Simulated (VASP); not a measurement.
# Si (R-3) in VASP: notebook

The runs below take Si through single point, with PBEsol.

Everything below comes from runs of VASP 6.6.1. Logs are shortened: lines on timing, memory, paths and dates and some standing lists are left out, and cuts for length are marked.

**1. The cell of the first run**

Symmetry: R-3, No. 148, trigonal system. The conventional cell has a = 9.426 Å, b = 9.426 Å, c = 5.652 Å, α = 90.00°, β = 90.00°, γ = 120.00°. Within 3.1 Å of Si (site symmetry 1) lie 4 Si at 2.34 to 2.38 Å. Within 3.1 Å of Si (site symmetry 3) lie 4 Si at 2.38 to 2.41 Å.

**2. Single point, PBEsol**

The input, INCAR:

```
PREC = Accurate ; ENCUT = 520
EDIFF = 1E-6 ; ISMEAR = 0
SIGMA = 0.1 ; LREAL = F
LASPH = T ; NELM = 60
ALGO = Normal ; ISIF = 2
LWAVE = F ; LCHARG = F
GGA = PS ; NBANDS = 26
```

The input, KPOINTS:

```
regular mesh
0
Gamma
  6 6 6
```

The input, POSCAR:

```
Si
1.0
    4.7132352766      2.7211876557      1.8839989006
   -4.7132352766      2.7211876557      1.8839989006
    0.0000000000     -5.4423753114      1.8839989006
Si
8
Direct
    0.0171024200      0.7149106100      0.5187605000
    0.9828975800      0.2850893900      0.4812395000
    0.7128451500      0.7128451500      0.7128451500
    0.2850893900      0.4812395000      0.9828975800
    0.4812395000      0.9828975800      0.2850893900
    0.7149106100      0.5187605000      0.0171024200
    0.2871548500      0.2871548500      0.2871548500
    0.5187605000      0.0171024200      0.7149106100
```

Potentials or basis: VASP PAW PBE potentials, release 64 (Si).

Started as:

```
cat potpaw_PBE.64/Si/POTCAR > POTCAR
mpirun -np 1 vasp_std > vasp.out
```

OUTCAR:

```text
PREC = Accurate
   ENCUT = 520
   EDIFF = 1E-6
   ISMEAR = 0
   LREAL = F
   LASPH = T
   NELM = 60
   ISIF = 2
   GGA = PS

 ion  position               nearest neighbor table
   1  0.017  0.715  0.519-   2 2.34   3 2.38   8 2.38   6 2.38
   2  0.983  0.285  0.481-   1 2.34   7 2.38   5 2.38   4 2.38
   3  0.713  0.713  0.713-   8 2.38   1 2.38   6 2.38   7 2.41
   4  0.285  0.481  0.983-   6 2.34   7 2.38   5 2.38   2 2.38
   5  0.481  0.983  0.285-   8 2.34   7 2.38   4 2.38   2 2.38
   6  0.715  0.519  0.017-   4 2.34   3 2.38   8 2.38   1 2.38
   7  0.287  0.287  0.287-   5 2.38   2 2.38   4 2.38   3 2.41
   8  0.519  0.017  0.715-   5 2.34   3 2.38   6 2.38   1 2.38

  LATTYP: Found a trigonal (rhomboedric) cell.
 ALAT       =     5.7592448192
 COS(alpha) =    -0.3394828395

  Lattice vectors:

 A1 = (   4.7132352766,   2.7211876557,   1.8839989006)
 A2 = (  -4.7132352766,   2.7211876557,   1.8839989006)
 A3 = (   0.0000000000,  -5.4423753114,   1.8839989006)

Analysis of symmetry for initial positions (statically):
=====================================================================
 Subroutine PRICEL returns:
 Original cell was already a primitive cell.

 Routine SETGRP: Setting up the symmetry group for a
 trigonal (rhombohedral) supercell.

 Subroutine GETGRP returns: Found  6 space group operations
 (whereof  6 operations were pure point group operations)
 out of a pool of 12 trial point group operations.

The static configuration has the point symmetry S_6 .

Analysis of symmetry for dynamics (positions and initial velocities):
=====================================================================
 Subroutine PRICEL returns:
 Original cell was already a primitive cell.

 Routine SETGRP: Setting up the symmetry group for a
 trigonal (rhombohedral) supercell.

 Subroutine GETGRP returns: Found  6 space group operations
 (whereof  6 operations were pure point group operations)
 out of a pool of 12 trial point group operations.

The dynamic configuration has the point symmetry S_6 .

 Subroutine INISYM returns: Found  6 space group operations
 (whereof  6 operations are pure point group operations),
 and found     1 'primitive' translations

----------------------------------------------------------------------------------------
[... 103 lines left out ...]
   ENCUT  =  520.0 eV  38.22 Ry    6.18 a.u.  10.71 10.71 10.71*2*pi/ulx,y,z
   NELM   =     60;   NELMIN=  2; NELMDL= -5     # of ELM steps
   EDIFF  = 0.1E-05   stopping-criterion for ELM
   LREAL  =      F    real-space projection
   EDIFFG = 0.1E-04   stopping-criterion for IOM
   NSW    =      0    number of steps for IOM
   IBRION =     -1    ionic relax: 0-MD 1-quasi-New 2-CG
   NFREE  =      0    steps in history (QN), initial steepest desc. (CG)
   ISIF   =      2    stress and relaxation
   ISYM   =      2    0-nonsym 1-usesym 2-fastsym
   POTIM  = 0.5000    time-step for ionic-motion
   TEBEG  =    0.0;   TEEND  =   0.0 temperature during run
   PSTRESS=    0.0 pullay stress
   NELECT =      32.0000    total number of electrons
   NUPDOWN=      -1.0000    fix difference up-down
   EMIN   =  10.00;   EMAX   =-10.00  energy-range for DOS
   EFERMI =   0.00;   METHOD = LEGACY
   ISMEAR =     0;   SIGMA  =   0.10  broadening in eV -4-tet -1-fermi 0-gaus
   EFERMI_NEDOS =   21; number of points for ismear=-14 and -15
   IALGO  =     38    algorithm
   IMIX   =      4    mixing-type and parameters
     AMIX     =   0.40;   BMIX     =  1.00
     AMIX_MAG =   1.60;   BMIX_MAG =  1.00
  volume/ion in A,a.u.               =      18.12       122.30
  Fermi-wavevector in a.u.,A,eV,Ry     =   0.989361  1.869622 13.317874  0.978836
  Thomas-Fermi vector in A             =   2.120955
   LORBIT       =      0    0 simple, 1 ext, 2 COOP (PROOUT), +10 PAW based schemes
   GGA     = PS    functional components
   LHFCALC =     F    Hartree Fock is set to
   AEXX    =    0.0000 exact exchange contribution
   IVDW    =     0    specifies the selected vdW correction
   LEPSILON=     F    determine dielectric tensor
   LRPA    =     F    only Hartree local field effects (RPA)
 non-spin polarized calculation
 Gauss-broadening in eV      SIGMA  =   0.10
  energy-cutoff  :      520.00
  volume of cell :      144.98
 maximum number of plane-waves:      3931
 NGX is ok and might be reduce to    48
   NGX = 21   NGY = 21   NGZ = 21

 number of electron      31.9999999 magnetization

 Free energy of the ion-electron system (eV)
  ---------------------------------------------------
  ext. energy  EPLUGINS =         0.00000000
  ---------------------------------------------------
  free energy    TOTEN  =       -45.02317267 eV

  energy without entropy =      -45.02231112  energy(sigma->0) =      -45.02274189

 E-fermi :   7.0259     XC(G=0): -10.1116

 val. band max:        6.9891970885   @ k =   0.5000   0.0000  -0.0000
 cond. band min:       7.2335549150   @ k =   0.5000   0.5000   0.5000
 fundamental gap:      0.2443578265
 Fermi energy:         7.0259255615

 k-point     1 :       0.0000    0.0000    0.0000
  band No.  band energies     occupation
      1      -5.6732      2.00000
      2      -1.1920      2.00000
      3      -0.8355      2.00000
      4      -0.8355      2.00000
      5      -0.5880      2.00000
      6       0.5687      2.00000
[... 685 lines left out ...]
     25      11.5334      0.00000
     26      12.3856      0.00000

 [... further k-points ...]
[... 5 lines left out ...]
  --------------------------------------------------------------------------------------
  -------------------------------------------------------------------------------------
  Total       -1.0647184     -1.0647184     -0.7763755     -0.0000000      0.0000000      0.0000000
  in kB      -11.7661897    -11.7661897     -8.5797157     -0.0000001      0.0000000      0.0000000
  external PRESSURE =     -10.7040317 kB  Pullay stress =       0.0000000 kB

 VOLUME and BASIS-vectors are now :
 -----------------------------------------------------------------------------
  energy-cutoff  :      520.00
  volume of cell :      144.98
      direct lattice vectors                 reciprocal lattice vectors
     4.713235277  2.721187656  1.883998901     0.106084244  0.061247767  0.176928624
    -4.713235277  2.721187656  1.883998901    -0.106084244  0.061247767  0.176928624
     0.000000000 -5.442375311  1.883998901     0.000000000 -0.122495533  0.176928624

 POSITION                                       TOTAL-FORCE (eV/Angst)
 -----------------------------------------------------------------------------------
     -3.28893     -0.83134      2.35646        -0.111255      0.074904      0.109689
      3.28893      0.83134      3.29554         0.111255     -0.074904     -0.109689
      0.00000      0.00000      4.02900        -0.000000     -0.000000      0.113425
     -0.92450     -3.26397      3.29554        -0.120496     -0.058898     -0.109689
     -2.36443      2.43263      3.29554         0.009241      0.133802     -0.109689
      0.92450      3.26397      2.35646         0.120496      0.058898      0.109689
      0.00000      0.00000      1.62300        -0.000000     -0.000000     -0.113425
      2.36443     -2.43263      2.35646        -0.009241     -0.133802      0.109689
 -----------------------------------------------------------------------------------
    total drift:                               -0.000000     -0.000000      0.000000

  FREE ENERGIE OF THE ION-ELECTRON SYSTEM (eV)
  ---------------------------------------------------
  free  energy   TOTEN  =       -45.0231726670 eV

  energy  without entropy=      -45.0223111173  energy(sigma->0) =      -45.02274189
```

stdout:

```text
POSCAR found type information on POSCAR Si
 POSCAR found :  1 types and       8 ions
 scaLAPACK will be used
 -----------------------------------------------------------------------------
|                                                                             |
|                                                                             |
|     You enforced a specific xc type in the INCAR file but a different       |
|     I HOPE YOU KNOW WHAT YOU ARE DOING!                                     |
|                                                                             |
 -----------------------------------------------------------------------------

 LDA part: xc-table for (Slater+PW92), standard interpolation
 POSCAR, INCAR and KPOINTS ok, starting setup
 FFT: planning ... GRIDC
 FFT: planning ... GRID_SOFT
 FFT: planning ... GRID
 WAVECAR not read
 entering main loop
```

Wall time 4.3 min (1 thread of AMD EPYC 9R45 (Zen 5), shared host); peak memory 0.33 GiB.

Results:

```yaml
Free_energy: -45.0232 eV
Pressure: -1.1 GPa
Largest_force: 0.173 eV/Å
Band_gap_on_the_k_mesh: zero (band 16 reaches 7.23 eV, above the bottom of band 17 at 6.99 eV)
```

Forces in eV/Å, atoms in the order of the input:
```
Si  -0.111  0.075  0.110
Si   0.111 -0.075 -0.110
Si   0.000  0.000  0.113
Si  -0.120 -0.059 -0.110
Si   0.009  0.134 -0.110
Si   0.120  0.059  0.110
Si   0.000  0.000 -0.113
Si  -0.009 -0.134  0.110
```

Stress tensor (GPa, compression positive):
```
-1.18  0.00  0.00
 0.00 -1.18  0.00
 0.00  0.00 -0.86
```

Caveat: the PAW data sets were made with another functional, which shifts forces and pressure a little.

**3. Single point, PBEsol**

This run uses another cell than the first one, of 17.74 Å³/atom, 0.979 times its volume.

The input, INCAR:

```
PREC     = Accurate       # precision mode
ENCUT    = 520            # plane-wave cutoff, eV
EDIFF    = 1E-7           # SCF threshold, eV
ISMEAR   = 0              # smearing method
SIGMA    = 0.1            # smearing width, eV
LREAL    = F              # projectors in reciprocal space
LASPH    = T              # aspherical terms in the spheres
NELM     = 60             # most SCF steps
ALGO     = Normal         # electronic algorithm
ISIF     = 2              # what is computed and relaxed
LWAVE    = F              # write WAVECAR
LCHARG   = T              # write CHGCAR
GGA      = PS             # functional
LELF     = T              # ELF
LVHAR    = T            
NBANDS   = 26             # bands
```

The input, KPOINTS:

```
Automatic mesh
0
Gamma
  9 9 9
```

The input, POSCAR:

```
Si
1.0
    4.6825577946      2.7034760032      1.8680903595
   -4.6825577946      2.7034760032      1.8680903595
    0.0000000000     -5.4069520064      1.8680903595
Si
8
Direct
    0.0238428918      0.7220886320      0.5262885658
    0.9761571082      0.2779113680      0.4737114342
    0.7157063609      0.7157063609      0.7157063609
    0.2779113680      0.4737114342      0.9761571082
    0.4737114342      0.9761571082      0.2779113680
    0.7220886320      0.5262885658      0.0238428918
    0.2842936391      0.2842936391      0.2842936391
    0.5262885658      0.0238428918      0.7220886320
```

Potentials or basis: VASP PAW PBE potentials, release 64 (Si).

Started as:

```
cat potpaw_PBE.64/Si/POTCAR > POTCAR
mpirun -np 1 vasp_std > vasp.out
```

It took 12 min on 1 thread of AMD EPYC 9R45 (Zen 5), shared host; peak memory 0.46 GiB.

It converged, with:

```
Free energy            : -45.0473 eV
Pressure               : 0.1 GPa
Largest force          : 0.010 eV/Å
Band gap on the k mesh : zero (band 16 reaches 7.49 eV, above the bottom of band 17 at 7.32 eV)
```

Forces in eV/Å, atoms in the order of the input:
```
Si  -0.006  0.005  0.006
Si   0.006 -0.005 -0.006
Si   0.000  0.000  0.008
Si  -0.007 -0.003 -0.006
Si   0.001  0.007 -0.006
Si   0.007  0.003  0.006
Si   0.000  0.000 -0.008
Si  -0.001 -0.007  0.006
```

Levels at points of the mesh, in eV from the Fermi level:
| k point | band 13 | band 14 | band 15 | band 16 | band 17 | band 18 | band 19 | band 20 |
| --- | --- | --- | --- | --- | --- | --- | --- | --- |
| (0.00, 0.00, 0.00) | -4.24 | -1.41 | -1.41 | -0.83 | 1.69 | 1.88 | 1.88 | 4.05 |

Caveat: the PAW data sets were made with another functional, which shifts forces and pressure a little.
